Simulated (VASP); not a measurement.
# EuHg2 (P6/mmm) in VASP: a series of runs

The runs below take EuHg2 through single point, with LDA.

All numbers are computed with VASP 6.6.1; they aren't measurements. Logs are shortened: lines on timing, memory, paths and dates and some standing lists are left out, and cuts for length are marked.

### 1 The cell of the first run

Symmetry: P6/mmm, No. 191, hexagonal system. Conventional cell: a = 4.455 Å, b = 4.455 Å, c = 3.321 Å, α = 90.00°, β = 90.00°, γ = 120.00°. Eu (site symmetry 6/mmm) has 12 Hg at 3.06 Å and 2 Eu at 3.32 Å within 4.0 Å. Hg (site symmetry -6m2) has 5 Hg at 2.57 to 3.32 Å and 6 Eu at 3.06 Å within 3.4 Å.

### 2 Single point, LDA, collinear spin, ferromagnetic start (19.02 Å³/atom)

INCAR reads:

```
SYSTEM = EuHg2
PREC = Accurate
ENCUT = 520
EDIFF = 1E-6
ISMEAR = -1
SIGMA = 0.05
LREAL = .False.
LASPH = .True.
NELM = 150
ALGO = Normal
ISIF = 2
LWAVE = .False.
LCHARG = .False.
ISPIN = 2
MAGMOM = 7 0 0
LORBIT = 11
LMAXMIX = 6
GGA = CA
NBANDS = 32
```

KPOINTS reads:

```
Automatic mesh
0
Gamma
  6 6 7
  0 0 0
```

POSCAR reads:

```
EuHg2
1.0
    4.4545163181      0.0000000000      0.0000000000
   -2.2272581590      3.8577242930      0.0000000000
    0.0000000000      0.0000000000      3.3207209172
Eu Hg
1 2
Direct
    0.0000000000      0.0000000000      0.0000000000
    0.3333333333      0.6666666667      0.5000000000
    0.6666666667      0.3333333333      0.5000000000
```

Potentials or basis: VASP PAW PBE potentials, release 64 (Eu, Hg).

Started as:

```sh
cat potpaw_PBE.64/Eu/POTCAR potpaw_PBE.64/Hg/POTCAR > POTCAR
mpirun -np 1 vasp_std > vasp.out
```

OUTCAR:

```text
SYSTEM = EuHg2
   PREC = Accurate
   ENCUT = 520
   EDIFF = 1E-6
   ISMEAR = -1
   LREAL = .False.
   LASPH = .True.
   NELM = 150
   ISIF = 2
   ISPIN = 2
   LORBIT = 11
   GGA = CA

 ion  position               nearest neighbor table
   1  0.000  0.000  0.000-   2 3.06   3 3.06   2 3.06   3 3.06   2 3.06   2 3.06   3 3.06   3 3.06
                             3 3.06   3 3.06   2 3.06   2 3.06
   2  0.333  0.667  0.500-   3 2.57   3 2.57   3 2.57   1 3.06   1 3.06   1 3.06   1 3.06   1 3.06
                             1 3.06
   3  0.667  0.333  0.500-   2 2.57   2 2.57   2 2.57   1 3.06   1 3.06   1 3.06   1 3.06   1 3.06
                             1 3.06

  LATTYP: Found a hexagonal cell.
 ALAT       =     4.4545163181
 C/A-ratio  =     0.7454728370

  Lattice vectors:

 A1 = (   4.4545163181,   0.0000000000,   0.0000000000)
 A2 = (  -2.2272581590,   3.8577242930,   0.0000000000)
 A3 = (   0.0000000000,   0.0000000000,   3.3207209172)

Analysis of symmetry for initial positions (statically):
=====================================================================
 Subroutine PRICEL returns:
 Original cell was already a primitive cell.

 Routine SETGRP: Setting up the symmetry group for a
 hexagonal supercell.

 Subroutine GETGRP returns: Found 24 space group operations
 (whereof 24 operations were pure point group operations)
 out of a pool of 24 trial point group operations.

The static configuration has the point symmetry D_6h.

Analysis of symmetry for dynamics (positions and initial velocities):
=====================================================================
 Subroutine PRICEL returns:
 Original cell was already a primitive cell.

 Routine SETGRP: Setting up the symmetry group for a
 hexagonal supercell.

 Subroutine GETGRP returns: Found 24 space group operations
 (whereof 24 operations were pure point group operations)
 out of a pool of 24 trial point group operations.

The dynamic configuration has the point symmetry D_6h.

Analysis of structural, dynamic, and magnetic symmetry:
=====================================================================
 Subroutine PRICEL returns:
 Original cell was already a primitive cell.

 Routine SETGRP: Setting up the symmetry group for a
 hexagonal supercell.

 Subroutine GETGRP returns: Found 24 space group operations
 (whereof 24 operations were pure point group operations)
 out of a pool of 24 trial point group operations.

The overall configuration has the point symmetry D_6h.

 Subroutine INISYM returns: Found 24 space group operations
 (whereof 24 operations are pure point group operations),
 and found     1 'primitive' translations

----------------------------------------------------------------------------------------

                                     Primitive cell

  volume of cell :      57.0643

  direct lattice vectors                    reciprocal lattice vectors
     4.454516318  0.000000000  0.000000000     0.224491264  0.129610092  0.000000000
    -2.227258159  3.857724293  0.000000000     0.000000000  0.259220184  0.000000000
     0.000000000  0.000000000  3.320720917     0.000000000  0.000000000  0.301139429

  length of vectors
     4.454516318  4.454516318  3.320720917     0.259220184  0.259220184  0.301139429

  position of ions in fractional coordinates (direct lattice)
     0.000000000  0.000000000  0.000000000
     0.333333333  0.666666667  0.500000000
     0.666666667  0.333333333  0.500000000

  ion indices of the primitive-cell ions
   primitive index   ion index
                 1           1
                 2           2
                 3           3

----------------------------------------------------------------------------------------

 KPOINTS: Automatic mesh

Automatic generation of k-mesh.
 Grid dimensions read from file:
 generate k-points for:    6    6    7

 Generating k-lattice:

  Cartesian coordinates                     Fractional coordinates (reciprocal lattice)
     0.037415211  0.021601682  0.000000000     0.166666667 -0.000000000  0.000000000
     0.000000000  0.043203364  0.000000000     0.000000000  0.166666667  0.000000000
     0.000000000  0.000000000  0.043019918     0.000000000  0.000000000  0.142857143

  Length of vectors
     0.043203364  0.043203364  0.043019918

  Shift w.r.t. Gamma in fractional coordinates (k-lattice)
     0.000000000  0.000000000  0.000000000

 Subroutine IBZKPT returns following result:
 ===========================================

 Found     28 irreducible k-points:

 Following reciprocal coordinates:
            Coordinates               Weight
  0.000000  0.000000  0.000000      1.000000
  0.166667  0.000000  0.000000      6.000000
  0.333333  0.000000  0.000000      6.000000
  0.500000  0.000000  0.000000      3.000000
  0.166667  0.166667  0.000000      6.000000
  0.333333  0.166667  0.000000     12.000000
[... 16 lines left out ...]
  0.166667  0.000000  0.428571     12.000000
  0.333333  0.000000  0.428571     12.000000
 [... further k-points ...]
   k-points           NKPTS =     28   k-points in BZ     NKDIM =     28   number of bands    NBANDS=     32
   number of dos      NEDOS =    301   number of ions     NIONS =      3
   total plane-waves  NPLWV =  36288
   dimension x,y,z NGX =    36 NGY =   36 NGZ =   28
   dimension x,y,z NGXF=    72 NGYF=   72 NGZF=   56
   ions per type =               1   2
   NGX,Y,Z   is equivalent  to a cutoff of  13.44, 13.44, 14.02 a.u.
   NGXF,Y,Z  is equivalent  to a cutoff of  26.87, 26.87, 28.04 a.u.
 SYSTEM =  EuHg2
   PREC   = accura    normal or accurate (medium, high low for compatibility)
   ISTART =      0    job   : 0-new  1-cont  2-samecut
   ICHARG =      2    charge: 1-file 2-atom 10-const
   ISPIN  =      2    spin polarized calculation?
   LNONCOLLINEAR =      F non collinear calculations
   LSORBIT =      F    spin-orbit coupling
   LASPH  =      T    aspherical Exc in radial PAW
   ENCUT  =  520.0 eV  38.22 Ry    6.18 a.u.   8.28  8.28  6.17*2*pi/ulx,y,z
   NELM   =    150;   NELMIN=  2; NELMDL= -5     # of ELM steps
   EDIFF  = 0.1E-05   stopping-criterion for ELM
   LREAL  =      F    real-space projection
   EDIFFG = 0.1E-04   stopping-criterion for IOM
   NSW    =      0    number of steps for IOM
   IBRION =     -1    ionic relax: 0-MD 1-quasi-New 2-CG
   NFREE  =      0    steps in history (QN), initial steepest desc. (CG)
   ISIF   =      2    stress and relaxation
   ISYM   =      2    0-nonsym 1-usesym 2-fastsym
   POTIM  = 0.5000    time-step for ionic-motion
   TEBEG  =    0.0;   TEEND  =   0.0 temperature during run
   PSTRESS=    0.0 pullay stress
   NELECT =      41.0000    total number of electrons
   NUPDOWN=      -1.0000    fix difference up-down
   EMIN   =  10.00;   EMAX   =-10.00  energy-range for DOS
   EFERMI =   0.00;   METHOD = LEGACY
   ISMEAR =    -1;   SIGMA  =   0.05  broadening in eV -4-tet -1-fermi 0-gaus
   EFERMI_NEDOS =   21; number of points for ismear=-14 and -15
   IALGO  =     38    algorithm
   IMIX   =      4    mixing-type and parameters
     AMIX     =   0.40;   BMIX     =  1.00
     AMIX_MAG =   1.60;   BMIX_MAG =  1.00
  volume/ion in A,a.u.               =      19.02       128.36
  Fermi-wavevector in a.u.,A,eV,Ry     =   1.466273  2.770854 29.251922  2.149956
  Thomas-Fermi vector in A             =   2.582030
   LORBIT       =     11    0 simple, 1 ext, 2 COOP (PROOUT), +10 PAW based schemes
   GGA     = CA    functional components
   LHFCALC =     F    Hartree Fock is set to
   AEXX    =    0.0000 exact exchange contribution
   IVDW    =     0    specifies the selected vdW correction
   LEPSILON=     F    determine dielectric tensor
   LRPA    =     F    only Hartree local field effects (RPA)
 spin polarized calculation
  energy-cutoff  :      520.00
  volume of cell :       57.06
 maximum number of plane-waves:      1555
 NGX is ok and might be reduce to    36
   NGX = 17   NGY = 17   NGZ = 13

 number of electron      40.9999998 magnetization       6.6960939

 Free energy of the ion-electron system (eV)
  ---------------------------------------------------
  ext. energy  EPLUGINS =         0.00000000
  ---------------------------------------------------
  free energy    TOTEN  =       -13.92744815 eV

  energy without entropy =      -13.90608815  energy(sigma->0) =      -13.91676815

 E-fermi :   5.2928     XC(G=0): -12.5558

 val. band max:        5.2736541334   @ k =   0.3333   0.0000   0.2857
 cond. band min:       5.3397750220   @ k =   0.3333   0.1667   0.4286
 fundamental gap:      0.0661208886
 Fermi energy:         5.2927935318

 spin component 1

 k-point     1 :       0.0000    0.0000    0.0000
  band No.  band energies     occupation
      1     -35.7169      1.00000
      2     -14.7322      1.00000
      3     -14.7322      1.00000
      4     -14.2733      1.00000
      5      -5.3217      1.00000
      6      -3.9348      1.00000
[... 24 lines left out ...]
     31      12.6610      0.00000
     32      15.4520      0.00000

 k-point     2 :       0.1667    0.0000    0.0000
  band No.  band energies     occupation
      1     -35.7152      1.00000
      2     -14.7835      1.00000
      3     -14.7344      1.00000
      4     -14.2765      1.00000
      5      -4.9565      1.00000
      6      -3.8793      1.00000
[... 24 lines left out ...]
     31      12.9131      0.00000
     32      15.5728      0.00000
[... 733 lines left out ...]
     31      12.4413      0.00000
     32      13.6278      0.00000

 k-point    24 :       0.3333    0.0000    0.4286
  band No.  band energies     occupation
      1     -35.6278      1.00000
      2     -15.3561      1.00000
      3     -14.6627      1.00000
      4     -14.6204      1.00000
      5      -4.6990      1.00000
      6      -4.1669      1.00000
[... 24 lines left out ...]
     31      13.4177      0.00000
     32      14.1511      0.00000

 [... further k-points ...]

 spin component 2

 k-point     1 :       0.0000    0.0000    0.0000
  band No.  band energies     occupation
      1     -33.0249      1.00000
      2     -12.8046      1.00000
      3     -12.8046      1.00000
      4     -12.2046      1.00000
      5      -5.2187      1.00000
      6      -3.8863      1.00000
[... 24 lines left out ...]
     31      13.2064      0.00000
     32      16.0258      0.00000

 k-point     2 :       0.1667    0.0000    0.0000
  band No.  band energies     occupation
      1     -33.0225      1.00000
      2     -12.8812      1.00000
      3     -12.8059      1.00000
      4     -12.2102      1.00000
      5      -4.8439      1.00000
      6      -3.8527      1.00000
[... 24 lines left out ...]
     31      13.6069      0.00000
     32      16.1694      0.00000
[... 733 lines left out ...]
     31      13.5834      0.00000
     32      13.9973      0.00000

 k-point    24 :       0.3333    0.0000    0.4286
  band No.  band energies     occupation
      1     -32.9159      1.00000
      2     -13.5018      1.00000
      3     -12.7228      1.00000
      4     -12.6694      1.00000
      5      -4.6774      1.00000
      6      -4.1632      1.00000
[... 24 lines left out ...]
     31      14.0784      0.00000
     32      14.8273      0.00000

 [... further k-points ...]

------------------------ aborting loop because EDIFF is reached ----------------------------------------

  FORCE on cell =-STRESS in cart. coord.  units (eV):
  Direction    XX          YY          ZZ          XY          YZ          ZX
  --------------------------------------------------------------------------------------
  -------------------------------------------------------------------------------------
  Total       14.3355464     14.3355464      5.9353771      0.0000000     -0.0000000      0.0000000
  in kB      402.4952089    402.4952089    166.6459565      0.0000000     -0.0000000      0.0000000
  external PRESSURE =     323.8787915 kB  Pullay stress =       0.0000000 kB

 VOLUME and BASIS-vectors are now :
 -----------------------------------------------------------------------------
  energy-cutoff  :      520.00
  volume of cell :       57.06
      direct lattice vectors                 reciprocal lattice vectors
     4.454516318  0.000000000  0.000000000     0.224491264  0.129610092  0.000000000
    -2.227258159  3.857724293  0.000000000     0.000000000  0.259220184  0.000000000
     0.000000000  0.000000000  3.320720917     0.000000000  0.000000000  0.301139429

 POSITION                                       TOTAL-FORCE (eV/Angst)
 -----------------------------------------------------------------------------------
      0.00000      0.00000      0.00000        -0.000000      0.000000     -0.000000
     -0.00000      2.57182      1.66036        -0.000000      0.000000      0.000000
      2.22726      1.28591      1.66036         0.000000      0.000000     -0.000000
 -----------------------------------------------------------------------------------
    total drift:                                0.000000      0.000000     -0.000000

  FREE ENERGIE OF THE ION-ELECTRON SYSTEM (eV)
  ---------------------------------------------------
  free  energy   TOTEN  =       -13.9274481523 eV

  energy  without entropy=      -13.9060881453  energy(sigma->0) =      -13.91676815

 total charge

# of ion       s       p       d       f       tot
--------------------------------------------------
    1        2.056   5.705   0.577   6.530  14.867
    2        0.926   0.702   9.279   0.000  10.907
    3        0.926   0.702   9.279   0.000  10.907
--------------------------------------------------
tot          3.907   7.109  19.135   6.530  36.681

 magnetization (x)

# of ion       s       p       d       f       tot
--------------------------------------------------
    1       -0.004  -0.081   0.082   6.459   6.456
    2       -0.013  -0.003   0.001   0.000  -0.015
    3       -0.013  -0.003   0.001   0.000  -0.015
--------------------------------------------------
tot         -0.030  -0.088   0.084   6.459   6.426
```

Run time: 98 s. Hardware: 1 thread of AMD EPYC 9R45 (Zen 5), shared host; peak memory 0.21 GiB.

Results:

- Free energy: -13.9274 eV
- Pressure: 32.4 GPa
- Net moment: 6.70 μB per cell
- Site moments: Eu +6.46; Hg -0.01 μB
- Valence electrons inside the program's atomic spheres: Eu 14.87; Hg 10.91

Stress tensor (GPa, compression positive):
```
40.25  0.00  0.00
 0.00 40.25  0.00
 0.00  0.00 16.66
```

Caveat: the stress differs along the axes, from 17 to 40 GPa; the PAW data sets were made with another functional, which shifts forces and pressure a little; spin-orbit coupling is left out, which moves the levels of the heavy elements; semilocal functionals describe open f shells poorly, which spoils levels, moments and volumes. The state reached can hang on the start; a lower one may exist.

(Continued in part 2 of 2.)
